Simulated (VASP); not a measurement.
**K: which input changes matter**

Aim: change the input of a sound run on K piece by piece and see what each change does. All runs use PBE. The start is a cell from a database of measured crystal structures.

Method: PBE; plane waves and PAW (K_sv), in VASP 6.6.1.

Report form: the programs' logs are mostly left out.

The database entry behind the starting cell lists a temperature near 5 K, so it need not match the best structure at ambient conditions.

## (1) The starting structure

It takes space group Im-3m (No. 229, cubic). The conventional cell has a = 5.225 Å, b = 5.225 Å, c = 5.225 Å, α = 90.00°, β = 90.00°, γ = 90.00°. Nearest to K lie 8 K at 4.52 Å.

As a file:

```
K
1.0
    -2.61250    2.61250    2.61250
     2.61250   -2.61250    2.61250
     2.61250    2.61250   -2.61250
K
1
Direct
  0.00000 0.00000 0.00000
```

## (2) Reference run

A single point gives energy, forces and stress at these settings. PBE, the usual starting point, adds the gradient of the density.

INCAR reads:

```
SYSTEM = K
PREC = Accurate
ENCUT = 400
EDIFF = 1E-06
NELM = 100
ISMEAR = -1
SIGMA = 0.05
LREAL = .FALSE.
ALGO = Normal
GGA = PE
NBANDS = 10
LORBIT = 11
LWAVE = .FALSE.
LCHARG = .FALSE.
KPAR = 2
ISIF = 2
```

POSCAR reads:

```
K
1.0
   -2.6125000000      2.6125000000      2.6125000000
    2.6125000000     -2.6125000000      2.6125000000
    2.6125000000      2.6125000000     -2.6125000000
K
1
Direct
    0.0000000000      0.0000000000      0.0000000000
```

KPOINTS reads:

```
Automatic mesh
0
Gamma
6 6 6
0 0 0
```

The projector-augmented-wave data sets are K_sv (PBE family, release 64).

Started as:

```console
$ mpirun -np 2 vasp_std
```

Run time: 4.6 s. Hardware: 2 MPI ranks of Intel Xeon Platinum 8259CL at 2.50GHz (Skylake/Cascade Lake), shared host; peak memory 0.29 GiB; 6.7 s of CPU time.

This run has no spin polarisation. Its electron count is odd, so without a moment it is a metal by construction. The k-mesh is coarse for a metal.

This step gave:

```
SCF cycles              : 10
electrons               : 9
bands                   : 10
irreducible k-points    : 16
symmetry operations     : 48
free energy (TOTEN)     : -1.034 eV
energy at zero smearing : -1.026 eV
Fermi energy            : -0.0295 eV
pressure                : 0.1521 GPa
metallic                : yes
```

The pressure is 0.15 GPa and the largest force 0.000 eV/Å.

## (3) A single point (PBE), changed input

A single point gives energy, forces and stress at these settings. Some settings are moved from the usual, to see what they do.

Changes to INCAR since step 2:

```diff
@@ -5,4 +5,4 @@
 NELM = 100
-ISMEAR = -1
-SIGMA = 0.05
+ISMEAR = -5
+SIGMA = 0.2
 LREAL = .FALSE.
```

POSCAR is that of step 2.

KPOINTS is that of step 2.

Started as:

```console
$ mpirun -np 2 vasp_std
```

It took 4.6 s on 2 MPI ranks; peak memory 0.29 GiB; 6.5 s of CPU time.

With tetrahedra SIGMA is not used. With tetrahedra the forces and stress of a metal are not exact derivatives of the energy.

Numbers from this step:

| Quantity | Value |
| --- | --- |
| free energy (TOTEN) | -1.056 eV |
| Fermi energy | 0.0011 eV |
| pressure | 0.1194 GPa |

Against the reference run the energy at zero smearing moves by -29.49 meV an atom and the pressure by -0.03 GPa.

## (4) Self-consistent run (PBE), changed input

This run is made with a changed input; what comes of it follows.

Changes to INCAR since step 3:

```diff
@@ -4,5 +4,5 @@
 EDIFF = 1E-06
-NELM = 100
+NELM = 54
 ISMEAR = -5
-SIGMA = 0.2
+SIGMA = 0.05
 LREAL = .FALSE.
```

POSCAR is that of step 3.

KPOINTS reads:

```
Automatic mesh
0
Gamma
2 1 1
0 0 0
```

Started as:

```console
$ mpirun -np 2 vasp_std
```

Elapsed: 3.2 s, on 2 MPI ranks.

VASP stopped before it finished a first electronic cycle.

VASP's message: “IBZKPT: tetrahedron method fails for NKPT<4. NKPT = 2”. No number of this run is used.

The fault in the input: tetrahedra on too few k points (ISMEAR = -5 and k-mesh = [2, 1, 1]). Use more k-points.

## (5) Self-consistent run (PBE), changed input, try 2

Changes to INCAR since step 4:

```diff
@@ -3,5 +3,5 @@
 ENCUT = 400
-EDIFF = 1E-06
-NELM = 54
-ISMEAR = -5
+EDIFF = 1E-08
+NELM = 100
+ISMEAR = -1
 SIGMA = 0.05
@@ -16 +16,3 @@
 ISIF = 2
+NELECT = 8.98
+ISYM = 3
```

POSCAR is that of step 4.

KPOINTS reads:

```
Automatic mesh
0
Gamma
6 6 6
0 0 0
```

Started as:

```console
$ mpirun -np 2 vasp_std
```

Elapsed: 4.2 s, on 2 MPI ranks.

The run ended with an error.

VASP's message: “internal error in CHECK_FULL_KPOINTS: KPOINTS_FULL not properly initialised”. No number of this run is used.

ISYM = 3 is meant for hybrids and fails here together with this job; the default ISYM avoids it.

NELECT differs from the neutral count, so the cell is charged against a uniform background: another system, not a numerical setting.

## (6) Full relaxation (PBE), changed input

The start need not lie at this functional's minimum. ISIF = 3 frees volume, shape and positions, and EDIFFG sets the threshold on forces and stress at which the search stops. Some settings are moved from the usual, to see what they do.

Changes to INCAR since step 5:

```diff
@@ -3,3 +3,3 @@
 ENCUT = 400
-EDIFF = 1E-08
+EDIFF = 0.001
 NELM = 100
@@ -15,4 +15,5 @@
 KPAR = 2
-ISIF = 2
-NELECT = 8.98
-ISYM = 3
+IBRION = 2
+NSW = 60
+ISIF = 3
+EDIFFG = -0.01
```

POSCAR is that of step 5.

KPOINTS is that of step 5.

Started as:

```console
$ mpirun -np 2 vasp_std
```

Elapsed: 69 s, on 2 MPI ranks; peak memory 0.31 GiB.

The relaxation used up its NSW steps before forces and stress met EDIFFG.

Settings moved from the usual: EDIFF = 0.001.

## (7) Full relaxation (PBE), changed input, try 2

Changes to INCAR since step 6:

```diff
@@ -3,4 +3,4 @@
 ENCUT = 400
-EDIFF = 0.001
-NELM = 100
+EDIFF = 1E-06
+NELM = 84
 ISMEAR = -1
@@ -16,3 +16,3 @@
 IBRION = 2
-NSW = 60
+NSW = 2
 ISIF = 3
```

POSCAR is that of step 6.

KPOINTS is that of step 6.

Started as:

```console
$ mpirun -np 2 vasp_std
```

Run time: 7.2 s. Hardware: 2 MPI ranks; peak memory 0.29 GiB.

The relaxation used up its NSW steps before forces and stress met EDIFFG.

The fault in the input: too few ionic steps (NSW = "2"). Raise NSW.

## (8) A single point (PBE), changed input, try 2

INCAR reads:

```
SYSTEM = K
PREC = Accurate
ENCUT = 250
EDIFF = 1E-06
NELM = 100
ISMEAR = -1
SIGMA = 0.05
LREAL = On
ALGO = Normal
GGA = PE
NBANDS = 10
LORBIT = 11
LWAVE = .FALSE.
LCHARG = .FALSE.
KPAR = 2
ISIF = 2
```

POSCAR is that of step 7.

KPOINTS is that of step 7.

Started as:

```console
$ mpirun -np 2 vasp_std
```

Elapsed: 2.8 s, on 2 MPI ranks; peak memory 0.23 GiB.

The run converged; its settings lie outside those of the reference runs, so its numbers are set aside.

Against the sound run on this cell (reference run) the energy at zero smearing moves by +4.4 meV an atom and the pressure by -0.14 GPa.

Settings moved from the usual: LREAL = On and ENCUT = 250.

The cutoff falls from 400 to 250 eV, which shrinks the basis; the stress suffers most (Pulay stress), and PAW energies need not rise evenly as the basis shrinks.

## (9) Full relaxation (PBE)

Properties are meant for the cell that this level of theory prefers, so cell and atoms are relaxed first (ISIF = 3) until forces and stress are small; EDIFFG sets the threshold.

INCAR reads:

```
SYSTEM = K
PREC = Accurate
ENCUT = 400
EDIFF = 1E-06
NELM = 100
ISMEAR = -1
SIGMA = 0.05
LREAL = .FALSE.
ALGO = Normal
GGA = PE
NBANDS = 10
LORBIT = 11
LWAVE = .FALSE.
LCHARG = .FALSE.
KPAR = 2
IBRION = 2
NSW = 60
ISIF = 3
EDIFFG = -0.01
```

POSCAR is that of step 8.

KPOINTS is that of step 8.

Started as:

```console
$ mpirun -np 2 vasp_std
```

Run time: 9.8 s. Hardware: 2 MPI ranks; peak memory 0.3 GiB; 17 s of CPU time.

The run keeps the 48 symmetry operations of its start, so it cannot find a distortion of lower symmetry.

The steps of the relaxation:

| step | energy less that of the first step (eV) | largest force (eV/Å) | pressure (GPa) | volume (Å³) |
| --- | --- | --- | --- | --- |
| 1 | 0.0000 | 0.0000 | 0.15 | 71.32 |
| 2 | -0.0006 | 0.0000 | 0.11 | 72.02 |
| 3 | -0.0013 | 0.0000 | 0.01 | 73.89 |

| conventional cell, symmetrised | before | after | change |
| --- | --- | --- | --- |
| a (Å) | 5.225 | 5.287 | +1.2 % |
| b (Å) | 5.225 | 5.287 | +1.2 % |
| c (Å) | 5.225 | 5.287 | +1.2 % |
| volume (Å³/atom) | 71.32 | 73.89 | +3.6 % |

The relaxed structure:

```xyz
1
Lattice="-2.6435 2.6435 2.6435 2.6435 -2.6435 2.6435 2.6435 2.6435 -2.6435" Properties=species:S:1:pos:R:3 pbc="T T T"
K     0.0000    0.0000    0.0000
```

Numbers from this step:

```yaml
free_energy_toten: -1.035 eV
energy_at_zero_smearing: -1.028 eV
fermi_energy: -0.1087 eV
pressure: 0.008535 GPa
scf_cycles_over_all_ionic_steps: 26
```

It ends with forces that vanish by symmetry and a pressure of 0.01 GPa.

## (10) The runs together

| changed | job | ended | energy (meV/atom) | pressure (GPa) |
| --- | --- | --- | --- | --- |
| ISMEAR = -5, SIGMA = 0.2 | single point | converged, with a warning or advice | -29.49 | -0.03 |
| ISMEAR = -5, k = 2×1×1 | single point | refused | - | - |
| EDIFF = 1e-08, ISYM = 3, NELECT = 8.98 | single point | crashed | - | - |
| EDIFF = 0.001 | relaxation | not converged | - | - |
| NELM = 84, NSW = 2 | relaxation | not converged | - | - |
| LREAL = On, ENCUT = 250 | single point | converged, with a warning or advice | +4.39 | -0.14 |

## (11) Results

```json
{"ISMEAR = -5, SIGMA = 0.2 (single point)": "converged, with a warning or advice, -29.49 meV/atom", "ISMEAR = -5, k = 2×1×1 (single point)": "refused", "EDIFF = 1e-08, ISYM = 3, NELECT = 8.98 (single point)": "crashed", "EDIFF = 0.001 (relaxation)": "not converged", "NELM = 84, NSW = 2 (relaxation)": "not converged", "LREAL = On, ENCUT = 250 (single point)": "converged, with a warning or advice, +4.39 meV/atom"}
```

What this shows: Changes that show themselves, by a stop, a warning or no convergence: ISMEAR = -5, SIGMA = 0.2; ISMEAR = -5, k = 2×1×1; EDIFF = 1e-08, ISYM = 3, NELECT = 8.98; EDIFF = 0.001; NELM = 84, NSW = 2; LREAL = On, ENCUT = 250 (where several settings stand together, the step names the one at fault, if it is known). Differences of single points are from the reference run, and of volumes from the sound relaxation. The k-sampling is coarse for a metal, so the Fermi level, pressures and the shape of the cell carry errors.

[Lines on the potential files, build, host, timing and source positions are cut from VASP's logs without a mark.]

[Logs are printed without paths, hosts, clocks, repeated set-up lines and the standing remarks that a program may print on its own settings, such as how far it seeks lower states.]

[Hosts, paths, dates, database ids (printed as entryN), source tags and the programs' standing remarks are cut or masked in the printed files.]

[A measured line is paired with the nearest computed mode of its activity, which favours agreement.]

[In band tables of VASP the shares of atoms and orbitals are scaled to a sum of 1 inside the atoms' spheres.]
